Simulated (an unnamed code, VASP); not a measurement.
## Cross-check of Ta3VSe2 between VASP and the unnamed code

Aim: how closely do two programs agree when they are given the same cell, functional and k mesh? The cell is invented: As first built, before any earlier steps moved the atoms: it takes the Ta4SeS structure with some of its atoms replaced by other elements, volume scaled by an estimate. It may not be a known or stable phase. The cell comes out of the VASP series on this material, whose earlier steps may have relaxed, scaled or displaced it; both programs get it as it stands.

Main program and level: unnamed code; plane waves, with VASP 6.6.1 beside it; single point at PBE.

**1. The starting structure**

The structure is tetragonal, space group P4mm (No. 99). The conventional cell has a = 3.335 Å, b = 3.335 Å, c = 10.277 Å, α = 90.00°, β = 90.00°, γ = 90.00°. Nearest to Ta lie 4 Se at 2.67 Å and 4 Ta at 2.87 Å. Nearest to Ta lie 1 Se at 2.71 Å and 4 Ta at 2.83 Å and 4 V at 2.84 Å. Ta has 8 Ta at 2.83 to 2.87 Å and 1 Se at 2.90 Å nearest. Nearest to Se lie 4 V at 2.62 Å and 1 Ta at 2.71 Å. Nearest to Se lie 5 Ta at 2.67 to 2.90 Å. V has 4 Se at 2.62 Å and 4 Ta at 2.84 Å nearest. As first built, before any earlier steps moved the atoms: sites of the Ta4SeS structure (space group 99) filled with other elements, volume scaled by an estimate. Farther neighbours and most contacts between anions are not listed.

**2. VASP: single point, PBE**

A single point gives forces, pressure and levels at one fixed geometry, so differences don't come from the geometry; what else differs is listed under the comparison.

Lines of VASP's logs that name or quote its potential files are left out.

Contents of INCAR:

```
SYSTEM = Ta3VSe2
PREC = Accurate
ENCUT = 400
EDIFF = 1E-06
NELM = 100
ISMEAR = -1
SIGMA = 0.05
LREAL = .FALSE.
ALGO = Normal
GGA = PE
NBANDS = 38
ISPIN = 2
MAGMOM = 0 0 0 0 0 2
LMAXMIX = 4
LORBIT = 11
LWAVE = .FALSE.
LCHARG = .FALSE.
KPAR = 2
ISIF = 2
```

Contents of POSCAR:

```
Ta3VSe2
1.0
    3.3351968318      0.0000000000      0.0000000000
    0.0000000000      3.3351968318      0.0000000000
    0.0000000000      0.0000000000     10.2768044105
Ta Se V
3 2 1
Direct
    0.5000000000      0.5000000000      0.2322675592
    0.5000000000      0.5000000000      0.9195633029
    0.0000000000      0.0000000000      0.0723500317
    0.5000000000      0.5000000000      0.6554841304
    0.0000000000      0.0000000000      0.3547859068
    0.0000000000      0.0000000000      0.7655480689
```

Contents of KPOINTS:

```
Automatic mesh
0
Gamma
7 7 3
0 0 0
```

The projector-augmented-wave data sets are Ta_pv, Se and V_sv (PBE family, release 64).

On the command line:

```sh
$ mpirun -np 2 vasp_std
```

Numbers of over 12 decimals in the logs are rounded to 6 here.

The program printed:

```text
[banner, memory and clock lines left out]
running    2 mpi-ranks, on    1 nodes
 distrk:  each k-point on    1 cores,    2 groups
 distr:  one band on    1 cores,    1 groups

 POSCAR found type information on POSCAR TaSeV
 POSCAR found :  3 types and       6 ions
 LDA part: xc-table for (Slater+PW92), standard interpolation
 POSCAR, INCAR and KPOINTS ok, starting setup
 FFT: planning ... GRIDC
 FFT: planning ... GRID_SOFT
 FFT: planning ... GRID
 WAVECAR not read
 entering main loop
       N       E                     dE             d eps       ncg     rms          rms(c)
DAV:   1     0.538707827110E+03    0.53871E+03   -0.27444E+04  3088   0.127E+03
DAV:   2    -0.273133939356E+02   -0.56602E+03   -0.54883E+03  3280   0.411E+02
DAV:   3    -0.585199812764E+02   -0.31207E+02   -0.30385E+02  3850   0.891E+01
DAV:   4    -0.593540702542E+02   -0.83409E+00   -0.82547E+00  3884   0.133E+01
DAV:   5    -0.593717367941E+02   -0.17667E-01   -0.17625E-01  3932   0.177E+00    0.326E+01
DAV:   6    -0.737158460437E+02   -0.14344E+02   -0.12753E+02  4040   0.556E+01    0.462E+01
DAV:   7    -0.575586505827E+02    0.16157E+02   -0.18695E+02  4218   0.700E+01    0.184E+01
DAV:   8    -0.562377651427E+02    0.13209E+01   -0.21602E+01  4040   0.163E+01    0.124E+01
DAV:   9    -0.542558472458E+02    0.19819E+01   -0.57205E+00  3998   0.134E+01    0.480E+00
DAV:  10    -0.541072460718E+02    0.14860E+00   -0.96156E-01  3960   0.464E+00    0.219E+00
DAV:  11    -0.540948114946E+02    0.12435E-01   -0.39135E-02  3544   0.112E+00    0.176E+00
DAV:  12    -0.540803029573E+02    0.14509E-01   -0.11881E-01  3436   0.221E+00    0.640E-01
DAV:  13    -0.540789040210E+02    0.13989E-02   -0.10623E-02  3966   0.612E-01    0.352E-01
DAV:  14    -0.540793320509E+02   -0.42803E-03   -0.10215E-02  4074   0.385E-01    0.306E-01
[...]
DAV:  19    -0.540780114332E+02    0.15121E-02   -0.82690E-03  3952   0.289E-01    0.149E-01
DAV:  20    -0.540773170905E+02    0.69434E-03   -0.13889E-02  3942   0.353E-01    0.682E-02
DAV:  21    -0.540776072218E+02   -0.29013E-03   -0.14072E-03  3556   0.192E-01    0.345E-02
DAV:  22    -0.540775828455E+02    0.24376E-04   -0.66754E-04  3752   0.876E-02    0.345E-02
DAV:  23    -0.540775913036E+02   -0.84580E-05   -0.12888E-04  3750   0.481E-02    0.142E-02
DAV:  24    -0.540775924123E+02   -0.11087E-05   -0.37890E-06  2924   0.108E-02    0.649E-03
DAV:  25    -0.540775908195E+02    0.15928E-05   -0.14089E-05  3276   0.130E-02    0.431E-03
DAV:  26    -0.540775909926E+02   -0.17309E-06   -0.48649E-06  2968   0.675E-03
   1 F= -.54077591E+02 E0= -.54054285E+02  d E =-.466118E-01  mag=    -0.0009
```

Parts of OUTCAR (step 2):

```text
ion  position               nearest neighbor table
   1  0.500  0.500  0.232-   5 2.67   5 2.67   5 2.67   5 2.67   3 2.87   3 2.87   3 2.87   3 2.87
                             2 3.21
   2  0.500  0.500  0.920-   4 2.71   3 2.83   3 2.83   3 2.83   3 2.83   6 2.84   6 2.84   6 2.84
                             6 2.84   1 3.21
   3  0.000  0.000  0.072-   2 2.83   2 2.83   2 2.83   2 2.83   1 2.87   1 2.87   1 2.87   1 2.87
                             5 2.90   6 3.15
   4  0.500  0.500  0.655-   6 2.62   6 2.62   6 2.62   6 2.62   2 2.71
   5  0.000  0.000  0.355-   1 2.67   1 2.67   1 2.67   1 2.67   3 2.90
   6  0.000  0.000  0.766-   4 2.62   4 2.62   4 2.62   4 2.62   2 2.84   2 2.84   2 2.84   2 2.84
                             3 3.15

  LATTYP: Found a simple tetragonal cell.
 ALAT       =     3.3351968318
 C/A-ratio  =     3.0813187133

 Subroutine GETGRP returns: Found  8 space group operations
 (whereof  8 operations were pure point group operations)

The static configuration has the point symmetry C_4v.

 Found     20 irreducible k-points:

   k-points           NKPTS =     20   k-points in BZ     NKDIM =     20   number of bands    NBANDS=     38

   dimension x,y,z NGX =    24 NGY =   24 NGZ =   70
   dimension x,y,z NGXF=    48 NGYF=   48 NGZF=  140

   ENCUT  =  400.0 eV  29.40 Ry    5.42 a.u.   5.44  5.44 16.76*2*pi/ulx,y,z

   NELECT =      58.0000    total number of electrons

 k-points in reciprocal lattice and weights: Automatic mesh
   0.00000000  0.00000000  0.00000000       0.007
   0.14285714  0.00000000  0.00000000       0.027
   0.28571429  0.00000000  0.00000000       0.027
   0.42857143  0.00000000  0.00000000       0.027
   0.14285714  0.14285714  0.00000000       0.027
   0.28571429  0.14285714  0.00000000       0.054
   0.42857143  0.14285714  0.00000000       0.054
   0.28571429  0.28571429  0.00000000       0.027
   0.42857143  0.28571429  0.00000000       0.054
[...]
0.42857143  0.28571429  0.33333333       0.109
   0.42857143  0.42857143  0.33333333       0.054

 average (electrostatic) potential at core
       1 -37.0536       2 -36.3401       3 -36.1920       4 -52.9810       5 -53.3507
       6 -74.7203

 E-fermi :   6.1527

 spin component 1
 k-point     1 :       0.0000    0.0000    0.0000
  band No.  band energies     occupation
    ...
     23       3.5175      1.00000
     24       4.1184      1.00000
     25       4.1184      1.00000
     26       5.2351      1.00000
     27       5.9344      0.98747
     28       6.2780      0.07553
     29       6.2780      0.07553
     30       6.6270      0.00008
     31       6.6270      0.00008
     32       6.6852      0.00002
    ...

 k-point     2 :       0.1429    0.0000    0.0000
  band No.  band energies     occupation
    ...
     24       3.9351      1.00000
     25       4.1924      1.00000
     26       5.4038      1.00000
     27       5.7550      0.99965
     28       5.8657      0.99680
     29       6.2169      0.21690
     30       6.3456      0.02067
     31       6.5177      0.00068
     32       6.9458      0.00000
     33       7.0965      0.00000
    ...

 k-point     3 :       0.2857    0.0000    0.0000
  band No.  band energies     occupation
    ...
     25       4.6731      1.00000
     26       4.9718      1.00000
     27       5.0214      1.00000
     28       6.0381      0.90829
     29       6.1028      0.73079
     30       6.2228      0.19758
     31       6.2716      0.08489
     32       6.8792      0.00000
     33       7.1722      0.00000
     34       7.3961      0.00000
    ...

 k-point     4 :       0.4286    0.0000    0.0000
  band No.  band energies     occupation
    ...
     25       4.8087      1.00000
     26       4.9997      1.00000
     27       5.0302      1.00000
     28       5.2913      1.00000
     29       5.4544      1.00000
     30       6.4453      0.00287
     31       6.7837      0.00000
     32       6.8328      0.00000
     33       7.3229      0.00000
     34       8.0258      0.00000
    ...

 k-point     5 :       0.1429    0.1429    0.0000
  band No.  band energies     occupation
    ...
     25       4.2311      1.00000
     26       5.2856      1.00000
     27       5.3138      1.00000
     28       5.6123      0.99998
     29       6.1078      0.71082
     30       6.4933      0.00110
     31       6.7414      0.00001
     32       7.0045      0.00000
     33       7.1201      0.00000
     34       7.6045      0.00000
    ...

 k-point     6 :       0.2857    0.1429    0.0000
  band No.  band energies     occupation
    ...
     25       4.4305      1.00000
     26       4.6902      1.00000
     27       4.8574      1.00000
     28       5.1822      1.00000
     29       6.1271      0.62541
     30       6.1759      0.38626
     31       6.7511      0.00001
     32       7.1586      0.00000
     33       7.2586      0.00000
     34       7.5015      0.00000
    ...

  Total       -0.1241924     -0.1241924      0.3750373      0.0000000      0.0000000     -0.0000000
  in kB       -1.7406226     -1.7406226      5.2563471      0.0000000      0.0000000     -0.0000000
  external PRESSURE =       0.5917006 kB  Pullay stress =       0.0000000 kB

  energy-cutoff  :      400.00
  volume of cell :      114.31
      direct lattice vectors                 reciprocal lattice vectors
     3.335196832  0.000000000  0.000000000     0.299832379  0.000000000  0.000000000
     0.000000000  3.335196832  0.000000000     0.000000000  0.299832379  0.000000000
     0.000000000  0.000000000 10.276804411     0.000000000  0.000000000  0.097306513

 POSITION                                       TOTAL-FORCE (eV/Angst)
 -----------------------------------------------------------------------------------
      1.66760      1.66760      2.38697         0.000000     -0.000000     -0.141867
      1.66760      1.66760      9.45017         0.000000      0.000000      0.013072
      0.00000      0.00000      0.74353         0.000000     -0.000000      0.005438
      1.66760      1.66760      6.73628         0.000000     -0.000000     -0.025650
      0.00000      0.00000      3.64607        -0.000000     -0.000000      0.121637
      0.00000      0.00000      7.86739         0.000000      0.000000      0.027371
 -----------------------------------------------------------------------------------
    total drift:                                0.000000     -0.000000      0.000773

  FREE ENERGIE OF THE ION-ELECTRON SYSTEM (eV)
  ---------------------------------------------------
  free  energy   TOTEN  =       -54.0775909926 eV

  energy  without entropy=      -54.0309792195  energy(sigma->0) =      -54.05428511

 total charge
# of ion       s       p       d       tot
------------------------------------------
    1        0.321   6.163   2.394   8.878
    2        0.354   6.181   2.338   8.873
    3        0.363   6.182   2.393   8.938
    4        1.467   2.347   0.058   3.872
    5        1.469   2.361   0.069   3.899
    6        2.239   6.168   3.052  11.458
--------------------------------------------------
tot          6.212  29.401  10.305  45.918

 magnetization (x)
# of ion       s       p       d       tot
------------------------------------------
    1       -0.000  -0.000  -0.000  -0.000
    2        0.000   0.000   0.000   0.000
    3        0.000   0.000  -0.000  -0.000
    4       -0.000   0.000  -0.000   0.000
    5       -0.000  -0.000  -0.000  -0.000
    6       -0.000  -0.000  -0.001  -0.001
--------------------------------------------------
tot         -0.000   0.000  -0.001  -0.001

[... 6 further parts left out ...]
```

The moments of the start collapse, so the state is non-magnetic; other starts or orders were not tried. LASPH is off, so gradient terms of the non-spherical density inside the spheres are left out; for open d or f shells this can shift gaps and moments.

(Part 1 of 2 ends here.)

[Lines on the potential files, build, host, timing and source positions are cut from VASP's logs without a mark.]

[Logs are printed without paths, hosts, clocks, repeated set-up lines and the standing remarks that a program may print on its own settings, such as how far it seeks lower states.]

[Hosts, paths, dates, database ids (printed as entryN), source tags and the programs' standing remarks are cut or masked in the printed files.]
